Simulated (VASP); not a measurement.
# Si3N4 (P6_3/m) in VASP: single point with PBE

Aim: the single point of Si3N4 with PBE.

Everything below comes from runs of VASP 6.6.1. Logs are shortened: lines on timing, memory, paths and dates and some standing lists are left out, and cuts for length are marked.

**1. The cell of the first run**

It takes space group P6_3/m (No. 176, hexagonal). The conventional cell has a = 7.663 Å, b = 7.663 Å, c = 2.926 Å, α = 90.00°, β = 90.00°, γ = 120.00°. Si (site symmetry m) has 4 N at 1.74 to 1.75 Å within 2.3 Å. N (site symmetry -6) has 3 Si at 1.74 Å within 2.3 Å. N (site symmetry m) has 3 Si at 1.75 Å within 2.3 Å.

**2. Single point, PBE**

Contents of INCAR:

```
SYSTEM = Si3N4
PREC     = Accurate       ! precision mode
ENCUT    = 520            ! plane-wave cutoff, eV
EDIFF    = 1E-6           ! SCF threshold, eV
ISMEAR   = 0              ! smearing method
SIGMA    = 0.01           ! smearing width, eV
LREAL    = Auto         
LASPH    = .TRUE.         ! aspherical terms in the spheres
NELM     = 80             ! most SCF steps
ALGO     = Normal         ! electronic algorithm
ISIF     = 2              ! what is computed and relaxed
LWAVE    = .FALSE.        ! write WAVECAR
LCHARG   = .FALSE.        ! write CHGCAR
GGA      = PE             ! functional
NBANDS   = 123            ! bands
```

Contents of KPOINTS:

```
Automatic mesh
0
Gamma
  1 1 1
  0.25 0.25 0.25
```

Contents of POSCAR:

```
Si3N4
1.0
    7.6633883346      0.0000000000      0.0000000000
   -3.8316941673      6.6366889768      0.0000000000
    0.0000000000      0.0000000000      8.7784169932
Si N
18 24
Direct
    0.2310993364      0.8249884716      0.2500000000
    0.4061108648      0.2310993364      0.0833333333
    0.8249884716      0.5938891352      0.0833333333
    0.1750115284      0.4061108648      0.2500000000
    0.5938891352      0.7689006636      0.2500000000
    0.7689006636      0.1750115284      0.0833333333
    0.2310993364      0.8249884716      0.5833333333
    0.4061108648      0.2310993364      0.4166666667
    0.8249884716      0.5938891352      0.4166666667
    0.1750115284      0.4061108648      0.5833333333
    0.5938891352      0.7689006636      0.5833333333
    0.7689006636      0.1750115284      0.4166666667
    0.2310993364      0.8249884716      0.9166666667
    0.4061108648      0.2310993364      0.7500000000
    0.8249884716      0.5938891352      0.7500000000
    0.1750115284      0.4061108648      0.9166666667
    0.5938891352      0.7689006636      0.9166666667
    0.7689006636      0.1750115284      0.7500000000
    0.3333333333      0.6666666667      0.2500000000
    0.6666666667      0.3333333333      0.0833333333
    0.9691753813      0.6699950340      0.2500000000
    0.2991803472      0.9691753813      0.0833333333
    0.6699950340      0.7008196528      0.0833333333
    0.3300049660      0.2991803472      0.2500000000
    0.0308246187      0.3300049660      0.0833333333
    0.7008196528      0.0308246187      0.2500000000
    0.3333333333      0.6666666667      0.5833333333
    0.6666666667      0.3333333333      0.4166666667
    0.9691753813      0.6699950340      0.5833333333
    0.2991803472      0.9691753813      0.4166666667
    0.6699950340      0.7008196528      0.4166666667
    0.3300049660      0.2991803472      0.5833333333
    0.0308246187      0.3300049660      0.4166666667
    0.7008196528      0.0308246187      0.5833333333
    0.3333333333      0.6666666667      0.9166666667
    0.6666666667      0.3333333333      0.7500000000
    0.9691753813      0.6699950340      0.9166666667
    0.2991803472      0.9691753813      0.7500000000
    0.6699950340      0.7008196528      0.7500000000
    0.3300049660      0.2991803472      0.9166666667
    0.0308246187      0.3300049660      0.7500000000
    0.7008196528      0.0308246187      0.9166666667
```

Potentials or basis: VASP PAW PBE potentials, release 64 (Si, N).

The run is started by

```bash
cat potpaw_PBE.64/Si/POTCAR potpaw_PBE.64/N/POTCAR > POTCAR
mpirun -np 1 vasp_std > vasp.out
```

OUTCAR:

```text
SYSTEM = Si3N4
   PREC = Accurate
   ENCUT = 520
   EDIFF = 1E-6
   ISMEAR = 0
   LREAL = Auto
   LASPH = .TRUE.
   NELM = 80
   ISIF = 2
   GGA = PE

 ion  position               nearest neighbor table
   1  0.231  0.825  0.250-  19 1.74  21 1.75  22 1.75  30 1.75   7 2.93  13 2.93   4 3.02   5 3.02
                             8 3.07   2 3.07   9 3.07   3 3.07
   2  0.406  0.231  0.083-  20 1.74  22 1.75  40 1.75  24 1.75  14 2.93   8 2.93   3 3.02   6 3.02
                            13 3.07  16 3.07   1 3.07   4 3.07
   3  0.825  0.594  0.083-  20 1.74  23 1.75  37 1.75  21 1.75  15 2.93   9 2.93   6 3.02   2 3.02
                            13 3.07  17 3.07   1 3.07   5 3.07
   4  0.175  0.406  0.250-  19 1.74  24 1.75  25 1.75  33 1.75  10 2.93  16 2.93   1 3.02   5 3.02
                            12 3.07   6 3.07   8 3.07   2 3.07
   5  0.594  0.769  0.250-  19 1.74  26 1.75  23 1.75  31 1.75  11 2.93  17 2.93   4 3.02   1 3.02
                            12 3.07   6 3.07   9 3.07   3 3.07
   6  0.769  0.175  0.083-  20 1.74  25 1.75  42 1.75  26 1.75  18 2.93  12 2.93   3 3.02   2 3.02
                            17 3.07  16 3.07   5 3.07   4 3.07
   7  0.231  0.825  0.583-  27 1.74  29 1.75  30 1.75  38 1.75   1 2.93  13 2.93  10 3.02  11 3.02
                             8 3.07   9 3.07  14 3.07  15 3.07
   8  0.406  0.231  0.417-  28 1.74  30 1.75  32 1.75  24 1.75  14 2.93   2 2.93   9 3.02  12 3.02
                             7 3.07  10 3.07   1 3.07   4 3.07
   9  0.825  0.594  0.417-  28 1.74  31 1.75  29 1.75  21 1.75  15 2.93   3 2.93  12 3.02   8 3.02
[... 50 lines left out ...]
 A1 = (   7.6633883346,   0.0000000000,   0.0000000000)
 A2 = (  -3.8316941673,   6.6366889768,   0.0000000000)
 A3 = (   0.0000000000,   0.0000000000,   8.7784169932)

Analysis of symmetry for initial positions (statically):
=====================================================================
 Subroutine PRICEL returns following result:

  LATTYP: Found a hexagonal cell.
 ALAT       =     7.6633883346
 C/A-ratio  =     0.3818335794

  Lattice vectors:

 A1 = (   7.6633883346,   0.0000000000,   0.0000000000)
 A2 = (  -3.8316941673,   6.6366889768,   0.0000000000)
 A3 = (   0.0000000000,   0.0000000000,   2.9261389983)

   3 primitive cells build up your supercell.

 Routine SETGRP: Setting up the symmetry group for a
 hexagonal supercell.

 Subroutine GETGRP returns: Found 12 space group operations
 (whereof  6 operations were pure point group operations)
 out of a pool of 24 trial point group operations.

The static configuration has the point symmetry S_6 .
 The point group associated with its full space group is C_6h.

Analysis of symmetry for dynamics (positions and initial velocities):
=====================================================================
 Subroutine PRICEL returns following result:

  LATTYP: Found a hexagonal cell.
 ALAT       =     7.6633883346
 C/A-ratio  =     0.3818335794

  Lattice vectors:

 A1 = (   7.6633883346,   0.0000000000,   0.0000000000)
 A2 = (  -3.8316941673,   6.6366889768,   0.0000000000)
 A3 = (   0.0000000000,   0.0000000000,   2.9261389983)

   3 primitive cells build up your supercell.

 Routine SETGRP: Setting up the symmetry group for a
 hexagonal supercell.

 Subroutine GETGRP returns: Found 12 space group operations
 (whereof  6 operations were pure point group operations)
 out of a pool of 24 trial point group operations.

The dynamic configuration has the point symmetry S_6 .
 The point group associated with its full space group is C_6h.

 Subroutine INISYM returns: Found 12 space group operations
 (whereof  6 operations are pure point group operations),
 and found     3 'primitive' translations

----------------------------------------------------------------------------------------

                                     Primitive cell

  volume of cell :     148.8220

  direct lattice vectors                    reciprocal lattice vectors
     7.663388335  0.000000000  0.000000000     0.130490581  0.075338772  0.000000000
    -3.831694167  6.636688977  0.000000000     0.000000000  0.150677545  0.000000000
     0.000000000  0.000000000  2.926138998     0.000000000  0.000000000  0.341747265

  length of vectors
     7.663388335  7.663388335  2.926138998     0.150677545  0.150677545  0.341747265

  position of ions in fractional coordinates (direct lattice)
     0.231099336  0.824988472  0.750000000
[... 24 lines left out ...]
                 9          21
                10          22
                11          23
                12          24
                13          25
                14          26

----------------------------------------------------------------------------------------

 KPOINTS: Automatic mesh

Automatic generation of k-mesh.
 Grid dimensions read from file:
 generate k-points for:    1    1    1

 Generating k-lattice:

  Cartesian coordinates                     Fractional coordinates (reciprocal lattice)
     0.130490581  0.075338772  0.000000000     1.000000000 -0.000000000  0.000000000
     0.000000000  0.150677545  0.000000000     0.000000000  1.000000000  0.000000000
     0.000000000  0.000000000  0.113915755     0.000000000  0.000000000  1.000000000

  Length of vectors
     0.150677545  0.150677545  0.113915755

  Shift w.r.t. Gamma in fractional coordinates (k-lattice)
     0.250000000  0.250000000  0.250000000

 Subroutine IBZKPT returns following result:
 ===========================================

 Found      1 irreducible k-points:

 Following reciprocal coordinates:
            Coordinates               Weight
  0.250000  0.250000  0.250000     12.000000
   k-points           NKPTS =      1   k-points in BZ     NKDIM =      1   number of bands    NBANDS=    123
   number of dos      NEDOS =    301   number of ions     NIONS =     42
   total plane-waves  NPLWV = 252000
   dimension x,y,z NGX =    60 NGY =   60 NGZ =   70
   dimension x,y,z NGXF=   120 NGYF=  120 NGZF=  140
   ions per type =              18  24
   NGX,Y,Z   is equivalent  to a cutoff of  13.02, 13.02, 13.26 a.u.
   NGXF,Y,Z  is equivalent  to a cutoff of  26.03, 26.03, 26.51 a.u.
 SYSTEM =  Si3N4
   PREC   = accura    normal or accurate (medium, high low for compatibility)
   ISTART =      0    job   : 0-new  1-cont  2-samecut
   ICHARG =      2    charge: 1-file 2-atom 10-const
   ISPIN  =      1    spin polarized calculation?
   LNONCOLLINEAR =      F non collinear calculations
   LSORBIT =      F    spin-orbit coupling
   LASPH  =      T    aspherical Exc in radial PAW
   ENCUT  =  520.0 eV  38.22 Ry    6.18 a.u.  14.25 14.25 16.32*2*pi/ulx,y,z
   NELM   =     80;   NELMIN=  2; NELMDL= -5     # of ELM steps
   EDIFF  = 0.1E-05   stopping-criterion for ELM
   LREAL  =      T    real-space projection
   EDIFFG = 0.1E-04   stopping-criterion for IOM
   NSW    =      0    number of steps for IOM
   IBRION =     -1    ionic relax: 0-MD 1-quasi-New 2-CG
   NFREE  =      0    steps in history (QN), initial steepest desc. (CG)
   ISIF   =      2    stress and relaxation
   ISYM   =      2    0-nonsym 1-usesym 2-fastsym
   POTIM  = 0.5000    time-step for ionic-motion
   TEBEG  =    0.0;   TEEND  =   0.0 temperature during run
   PSTRESS=    0.0 pullay stress
   NELECT =     192.0000    total number of electrons
   NUPDOWN=      -1.0000    fix difference up-down
   EMIN   =  10.00;   EMAX   =-10.00  energy-range for DOS
   EFERMI =   0.00;   METHOD = LEGACY
   ISMEAR =     0;   SIGMA  =   0.01  broadening in eV -4-tet -1-fermi 0-gaus
   EFERMI_NEDOS =   21; number of points for ismear=-14 and -15
   IALGO  =     38    algorithm
   IMIX   =      4    mixing-type and parameters
     AMIX     =   0.40;   BMIX     =  1.00
     AMIX_MAG =   1.60;   BMIX_MAG =  1.00
  volume/ion in A,a.u.               =      10.63        71.74
  Fermi-wavevector in a.u.,A,eV,Ry     =   1.235698  2.335131 20.775416  1.526950
  Thomas-Fermi vector in A             =   2.370337
   LORBIT       =      0    0 simple, 1 ext, 2 COOP (PROOUT), +10 PAW based schemes
   GGA     = PE    functional components
   LHFCALC =     F    Hartree Fock is set to
   AEXX    =    0.0000 exact exchange contribution
   IVDW    =     0    specifies the selected vdW correction
   LEPSILON=     F    determine dielectric tensor
   LRPA    =     F    only Hartree local field effects (RPA)
 non-spin polarized calculation
 Gauss-broadening in eV      SIGMA  =   0.01
  energy-cutoff  :      520.00
  volume of cell :      446.47
 maximum number of plane-waves:     12026
 NGX is ok and might be reduce to    56
   NGX = 29   NGY = 29   NGZ = 33

 number of electron     191.9999995 magnetization

 Free energy of the ion-electron system (eV)
  ---------------------------------------------------
  ext. energy  EPLUGINS =         0.00000000
  ---------------------------------------------------
  free energy    TOTEN  =      -343.85801764 eV

  energy without entropy =     -343.85801764  energy(sigma->0) =     -343.85801764

 E-fermi :   6.2088     XC(G=0): -10.7112

 val. band max:        6.1482994820   @ k =   0.2500   0.2500   0.2500
 cond. band min:      11.3059917767   @ k =   0.2500   0.2500   0.2500
 fundamental gap:      5.1576922947
 Fermi energy:         6.2088199558

 k-point     1 :       0.2500    0.2500    0.2500
  band No.  band energies     occupation
      1     -11.0679      2.00000
      2     -10.6104      2.00000
      3     -10.5246      2.00000
      4     -10.4620      2.00000
      5     -10.0396      2.00000
      6      -9.9251      2.00000
[... 100 lines left out ...]
    107      12.3310      0.00000
    108      12.3877      0.00000
 [bands above 108 left out]

------------------------ aborting loop because EDIFF is reached ----------------------------------------

  FORCE on cell =-STRESS in cart. coord.  units (eV):
  Direction    XX          YY          ZZ          XY          YZ          ZX
  --------------------------------------------------------------------------------------
  -------------------------------------------------------------------------------------
  Total        0.3924929      0.3924929     -1.9627880     -0.0000001     -0.0000000      0.0000000
  in kB        1.4084904      1.4084904     -7.0436129     -0.0000002     -0.0000000      0.0000000
  external PRESSURE =      -1.4088774 kB  Pullay stress =       0.0000000 kB

 VOLUME and BASIS-vectors are now :
 -----------------------------------------------------------------------------
  energy-cutoff  :      520.00
  volume of cell :      446.47
      direct lattice vectors                 reciprocal lattice vectors
     7.663388335  0.000000000  0.000000000     0.130490581  0.075338772  0.000000000
    -3.831694167  6.636688977  0.000000000     0.000000000  0.150677545  0.000000000
     0.000000000  0.000000000  8.778416993     0.000000000  0.000000000  0.113915755

 POSITION                                       TOTAL-FORCE (eV/Angst)
 -----------------------------------------------------------------------------------
     -1.39010      5.47519      2.19460         0.027324      0.004170      0.000000
      2.22668      1.53373      0.73153         0.010051      0.025748     -0.000000
      4.04661      3.94146      0.73153         0.017273     -0.021579     -0.000000
     -0.21491      2.69523      2.19460        -0.017273      0.021579     -0.000000
      1.60501      5.10295      2.19460        -0.010051     -0.025748      0.000000
      5.22179      1.16150      0.73153        -0.027324     -0.004170     -0.000000
[... 34 lines left out ...]
     -1.02826      2.19014      6.58381        -0.014077     -0.004031     -0.000000
      5.25254      0.20457      8.04688        -0.003548     -0.014206     -0.000000
 -----------------------------------------------------------------------------------
    total drift:                                0.000000      0.000000      0.000000

  FREE ENERGIE OF THE ION-ELECTRON SYSTEM (eV)
  ---------------------------------------------------
  free  energy   TOTEN  =      -343.8580176425 eV

  energy  without entropy=     -343.8580176425  energy(sigma->0) =     -343.85801764
```

Wall time 3.5 min (1 thread of AMD EPYC 7R43 (Zen 3), shared host); peak memory 0.47 GiB.

What came out:

- Free energy: -343.8580 eV
- Pressure: -0.1 GPa
- Largest force: 0.028 eV/Å
- Band gap on the k mesh: 5.16 eV

Forces in eV/Å, atoms in the order of the input:
```
Si   0.027  0.004  0.000
Si   0.010  0.026  0.000
Si   0.017 -0.022  0.000
Si  -0.017  0.022  0.000
Si  -0.010 -0.026  0.000
Si  -0.027 -0.004  0.000
Si   0.027  0.004  0.000
Si   0.010  0.026  0.000
Si   0.017 -0.022  0.000
Si  -0.017  0.022  0.000
Si  -0.010 -0.026  0.000
Si  -0.027 -0.004  0.000
Si   0.027  0.004  0.000
Si   0.010  0.026  0.000
Si   0.017 -0.022  0.000
Si  -0.017  0.022  0.000
Si  -0.010 -0.026  0.000
Si  -0.027 -0.004  0.000
N    0.000  0.000  0.000
N    0.000  0.000  0.000
N    0.014  0.004  0.000
N    0.004  0.014  0.000
N    0.011 -0.010  0.000
N   -0.011  0.010  0.000
N   -0.014 -0.004  0.000
N   -0.004 -0.014  0.000
N    0.000  0.000  0.000
N    0.000  0.000  0.000
N    0.014  0.004  0.000
N    0.004  0.014  0.000
N    0.011 -0.010  0.000
N   -0.011  0.010  0.000
N   -0.014 -0.004  0.000
N   -0.004 -0.014  0.000
N    0.000  0.000  0.000
N    0.000  0.000  0.000
N    0.014  0.004  0.000
N    0.004  0.014  0.000
N    0.011 -0.010  0.000
N   -0.011  0.010  0.000
N   -0.014 -0.004  0.000
N   -0.004 -0.014  0.000
```

Caveat: the k points lie up to 0.95 Å⁻¹ apart; a shifted mesh leaves out Γ, where band edges can lie. A k mesh can miss the band edges.
